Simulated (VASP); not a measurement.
# ScCu (Pm-3m) in VASP: a series of runs, part 2 of 2

VASP 6.6.1. The steps go on from the part before.

## Step 3: Single point, PBEsol

This run uses another cell than the first one, of 17.02 Å³/atom.

The input, INCAR:

```
  ALGO = Normal
  EDIFF = 1E-7
  ENCUT = 520
  GGA = PS
  ISIF = 2
  ISMEAR = -1
  LASPH = T
  LCHARG = F
  LREAL = F
  LWAVE = F
  NBANDS = 18
  NELM = 100
  PREC = Accurate
  SIGMA = 0.05
```

The input, KPOINTS:

```
k-points
0
Gamma
  11 11 11
```

The input, POSCAR:

```
ScCu
1.0
    3.2408681300      0.0000000000      0.0000000000
    0.0000000000      3.2408681300      0.0000000000
    0.0000000000      0.0000000000      3.2408681300
Sc Cu
1 1
Direct
    0.5000000000      0.5000000000      0.5000000000
    0.0000000000      0.0000000000      0.0000000000
```

Potentials or basis: VASP PAW PBE potentials, release 64 (Sc_sv, Cu).

On the command line:

```sh
> cat potpaw_PBE.64/Sc_sv/POTCAR potpaw_PBE.64/Cu/POTCAR > POTCAR
> mpirun -np 1 vasp_std > vasp.out
```

OUTCAR:

```text
EDIFF = 1E-7
   ENCUT = 520
   GGA = PS
   ISIF = 2
   ISMEAR = -1
   LASPH = T
   LREAL = F
   NELM = 100
   PREC = Accurate

 ion  position               nearest neighbor table
   1  0.500  0.500  0.500-   2 2.81   2 2.81   2 2.81   2 2.81   2 2.81   2 2.81   2 2.81   2 2.81

   2  0.000  0.000  0.000-   1 2.81   1 2.81   1 2.81   1 2.81   1 2.81   1 2.81   1 2.81   1 2.81

  LATTYP: Found a simple cubic cell.
 ALAT       =     3.2408681300

  Lattice vectors:

 A1 = (   3.2408681300,   0.0000000000,   0.0000000000)
 A2 = (   0.0000000000,   3.2408681300,   0.0000000000)
 A3 = (   0.0000000000,   0.0000000000,   3.2408681300)

Analysis of symmetry for initial positions (statically):
=====================================================================
 Subroutine PRICEL returns:
 Original cell was already a primitive cell.

 Routine SETGRP: Setting up the symmetry group for a
 simple cubic supercell.

 Subroutine GETGRP returns: Found 48 space group operations
 (whereof 48 operations were pure point group operations)
 out of a pool of 48 trial point group operations.

The static configuration has the point symmetry O_h .

Analysis of symmetry for dynamics (positions and initial velocities):
=====================================================================
 Subroutine PRICEL returns:
 Original cell was already a primitive cell.

 Routine SETGRP: Setting up the symmetry group for a
 simple cubic supercell.

 Subroutine GETGRP returns: Found 48 space group operations
 (whereof 48 operations were pure point group operations)
 out of a pool of 48 trial point group operations.

The dynamic configuration has the point symmetry O_h .

 Subroutine INISYM returns: Found 48 space group operations
 (whereof 48 operations are pure point group operations),
 and found     1 'primitive' translations

----------------------------------------------------------------------------------------

                                     Primitive cell

  volume of cell :      34.0396

  direct lattice vectors                    reciprocal lattice vectors
     3.240868130  0.000000000  0.000000000     0.308559300  0.000000000  0.000000000
     0.000000000  3.240868130  0.000000000     0.000000000  0.308559300  0.000000000
     0.000000000  0.000000000  3.240868130     0.000000000  0.000000000  0.308559300

  length of vectors
     3.240868130  3.240868130  3.240868130     0.308559300  0.308559300  0.308559300

  position of ions in fractional coordinates (direct lattice)
     0.500000000  0.500000000  0.500000000
     0.000000000  0.000000000  0.000000000

  ion indices of the primitive-cell ions
   primitive index   ion index
                 1           1
                 2           2

----------------------------------------------------------------------------------------

 KPOINTS: k-points

Automatic generation of k-mesh.
 Grid dimensions read from file:
 generate k-points for:   11   11   11

 Generating k-lattice:

  Cartesian coordinates                     Fractional coordinates (reciprocal lattice)
     0.028050845  0.000000000  0.000000000     0.090909091  0.000000000  0.000000000
     0.000000000  0.028050845  0.000000000     0.000000000  0.090909091  0.000000000
     0.000000000  0.000000000  0.028050845     0.000000000  0.000000000  0.090909091

  Length of vectors
     0.028050845  0.028050845  0.028050845

  Shift w.r.t. Gamma in fractional coordinates (k-lattice)
     0.000000000  0.000000000  0.000000000

 Subroutine IBZKPT returns following result:
 ===========================================

 Found     56 irreducible k-points:

 Following reciprocal coordinates:
            Coordinates               Weight
  0.000000  0.000000  0.000000      1.000000
  0.090909  0.000000  0.000000      6.000000
  0.181818  0.000000  0.000000      6.000000
  0.272727  0.000000  0.000000      6.000000
  0.363636  0.000000  0.000000      6.000000
  0.454545  0.000000  0.000000      6.000000
[... 16 lines left out ...]
  0.181818  0.090909  0.090909     24.000000
  0.272727  0.090909  0.090909     24.000000
 [... further k-points ...]
   k-points           NKPTS =     56   k-points in BZ     NKDIM =     56   number of bands    NBANDS=     18
   number of dos      NEDOS =    301   number of ions     NIONS =      2
   total plane-waves  NPLWV =  13824
   dimension x,y,z NGX =    24 NGY =   24 NGZ =   24
   dimension x,y,z NGXF=    48 NGYF=   48 NGZF=   48
   ions per type =               1   1
   NGX,Y,Z   is equivalent  to a cutoff of  12.31, 12.31, 12.31 a.u.
   NGXF,Y,Z  is equivalent  to a cutoff of  24.62, 24.62, 24.62 a.u.
 SYSTEM =  unknown system
   PREC   = accura    normal or accurate (medium, high low for compatibility)
   ISTART =      0    job   : 0-new  1-cont  2-samecut
   ICHARG =      2    charge: 1-file 2-atom 10-const
   ISPIN  =      1    spin polarized calculation?
   LNONCOLLINEAR =      F non collinear calculations
   LSORBIT =      F    spin-orbit coupling
   LASPH  =      T    aspherical Exc in radial PAW
   ENCUT  =  520.0 eV  38.22 Ry    6.18 a.u.   6.03  6.03  6.03*2*pi/ulx,y,z
   NELM   =    100;   NELMIN=  2; NELMDL= -5     # of ELM steps
   EDIFF  = 0.1E-06   stopping-criterion for ELM
   LREAL  =      F    real-space projection
   EDIFFG = 0.1E-05   stopping-criterion for IOM
   NSW    =      0    number of steps for IOM
   IBRION =     -1    ionic relax: 0-MD 1-quasi-New 2-CG
   NFREE  =      0    steps in history (QN), initial steepest desc. (CG)
   ISIF   =      2    stress and relaxation
   ISYM   =      2    0-nonsym 1-usesym 2-fastsym
   POTIM  = 0.5000    time-step for ionic-motion
   TEBEG  =    0.0;   TEEND  =   0.0 temperature during run
   PSTRESS=    0.0 pullay stress
   NELECT =      22.0000    total number of electrons
   NUPDOWN=      -1.0000    fix difference up-down
   EMIN   =  10.00;   EMAX   =-10.00  energy-range for DOS
   EFERMI =   0.00;   METHOD = LEGACY
   ISMEAR =    -1;   SIGMA  =   0.05  broadening in eV -4-tet -1-fermi 0-gaus
   EFERMI_NEDOS =   21; number of points for ismear=-14 and -15
   IALGO  =     38    algorithm
   IMIX   =      4    mixing-type and parameters
     AMIX     =   0.40;   BMIX     =  1.00
     AMIX_MAG =   1.60;   BMIX_MAG =  1.00
  volume/ion in A,a.u.               =      17.02       114.86
  Fermi-wavevector in a.u.,A,eV,Ry     =   1.415428  2.674771 27.258397  2.003436
  Thomas-Fermi vector in A             =   2.536867
   LORBIT       =      0    0 simple, 1 ext, 2 COOP (PROOUT), +10 PAW based schemes
   GGA     = PS    functional components
   LHFCALC =     F    Hartree Fock is set to
   AEXX    =    0.0000 exact exchange contribution
   IVDW    =     0    specifies the selected vdW correction
   LEPSILON=     F    determine dielectric tensor
   LRPA    =     F    only Hartree local field effects (RPA)
 non-spin polarized calculation
  energy-cutoff  :      520.00
  volume of cell :       34.04
 maximum number of plane-waves:       937
   NGX = 13   NGY = 13   NGZ = 13

 number of electron      21.9999990 magnetization

 Free energy of the ion-electron system (eV)
  ---------------------------------------------------
  ext. energy  EPLUGINS =         0.00000000
  ---------------------------------------------------
  free energy    TOTEN  =       -11.43660036 eV

  energy without entropy =      -11.42246174  energy(sigma->0) =      -11.42953105

 E-fermi :   5.4803     XC(G=0): -11.3275

 val. band max:        5.4610477109   @ k =   0.2727   0.0909   0.0909
 cond. band min:       5.4895129804   @ k =   0.2727   0.2727   0.0000
 fundamental gap:      0.0284652695
 Fermi energy:         5.4802938964

 k-point     1 :       0.0000    0.0000    0.0000
  band No.  band energies     occupation
      1     -43.9603      2.00000
      2     -22.5648      2.00000
      3     -22.5648      2.00000
      4     -22.5648      2.00000
      5      -1.6591      2.00000
      6       1.5997      2.00000
[... 10 lines left out ...]
     17      12.3303      0.00000
     18      12.3303      0.00000
[... 463 lines left out ...]
 k-point    24 :       0.2727    0.0909    0.0909
  band No.  band energies     occupation
      1     -43.9433      2.00000
      2     -22.7032      2.00000
      3     -22.5714      2.00000
      4     -22.5696      2.00000
      5      -0.2611      2.00000
      6       1.8708      2.00000
[... 10 lines left out ...]
     17      13.9514      0.00000
     18      14.1083      0.00000

 [... further k-points ...]

------------------------ aborting loop because EDIFF is reached ----------------------------------------

  FORCE on cell =-STRESS in cart. coord.  units (eV):
  Direction    XX          YY          ZZ          XY          YZ          ZX
  --------------------------------------------------------------------------------------
  -------------------------------------------------------------------------------------
  Total       -0.4999717     -0.4999717     -0.4999717      0.0000000      0.0000000      0.0000000
  in kB      -23.5327085    -23.5327085    -23.5327085      0.0000000      0.0000000      0.0000000
  external PRESSURE =     -23.5327085 kB  Pullay stress =       0.0000000 kB

 VOLUME and BASIS-vectors are now :
 -----------------------------------------------------------------------------
  energy-cutoff  :      520.00
  volume of cell :       34.04
      direct lattice vectors                 reciprocal lattice vectors
     3.240868130  0.000000000  0.000000000     0.308559300  0.000000000  0.000000000
     0.000000000  3.240868130  0.000000000     0.000000000  0.308559300  0.000000000
     0.000000000  0.000000000  3.240868130     0.000000000  0.000000000  0.308559300

 POSITION                                       TOTAL-FORCE (eV/Angst)
 -----------------------------------------------------------------------------------
      1.62043      1.62043      1.62043         0.000000      0.000000      0.000000
      0.00000      0.00000      0.00000         0.000000      0.000000      0.000000
 -----------------------------------------------------------------------------------
    total drift:                                0.000000      0.000000     -0.000000

  FREE ENERGIE OF THE ION-ELECTRON SYSTEM (eV)
  ---------------------------------------------------
  free  energy   TOTEN  =       -11.4366003628 eV

  energy  without entropy=      -11.4224617405  energy(sigma->0) =      -11.42953105
```

OSZICAR:

```text
N       E                     dE             d eps       ncg     rms          rms(c)
DAV:   1     0.208584170857E+03    0.20858E+03   -0.11156E+04  2056   0.166E+03
DAV:   2    -0.510371219955E+01   -0.21369E+03   -0.20845E+03  2016   0.403E+02
DAV:   3    -0.135740915128E+02   -0.84704E+01   -0.83178E+01  2658   0.110E+02
DAV:   4    -0.137093652621E+02   -0.13527E+00   -0.13494E+00  2796   0.132E+01
DAV:   5    -0.137111540452E+02   -0.17888E-02   -0.17887E-02  2802   0.132E+00    0.129E+01
DAV:   6    -0.133999106752E+02    0.31124E+00   -0.25620E+01  2064   0.109E+02    0.825E+00
DAV:   7    -0.114886041318E+02    0.19113E+01   -0.67104E+00  2700   0.489E+01    0.124E+00
DAV:   8    -0.114613654534E+02    0.27239E-01   -0.30464E-01  3200   0.631E+00    0.133E+00
DAV:   9    -0.114489836530E+02    0.12382E-01   -0.20877E-01  2696   0.971E+00    0.761E-01
DAV:  10    -0.114367042597E+02    0.12279E-01   -0.52043E-02  2706   0.480E+00    0.105E-01
DAV:  11    -0.114365934729E+02    0.11079E-03   -0.14838E-03  3034   0.698E-01    0.202E-02
DAV:  12    -0.114366054458E+02   -0.11973E-04   -0.96585E-05  3052   0.167E-01    0.196E-02
DAV:  13    -0.114366002677E+02    0.51781E-05   -0.24384E-05  3092   0.995E-02    0.144E-03
DAV:  14    -0.114366004100E+02   -0.14224E-06   -0.72491E-07  2214   0.744E-03    0.130E-03
DAV:  15    -0.114366003628E+02    0.47144E-07   -0.19413E-08  1120   0.304E-03
   1 F= -.11436600E+02 E0= -.11429531E+02  d E =-.141386E-01
```

It took 13 s on 1 thread of Intel Xeon 6975P-C (Granite Rapids), shared host; peak memory 0.16 GiB.

Results:

```yaml
Free_energy: -11.4366 eV
Pressure: -2.4 GPa
Band_gap_on_the_k_mesh: zero (bands 11 and 12 overlap by 1.88 eV)
```

Caveat: the PAW data sets were made with another functional, which shifts forces and pressure a little.

The gap in the log of VASP goes by the Fermi energy; the results here count the filled bands.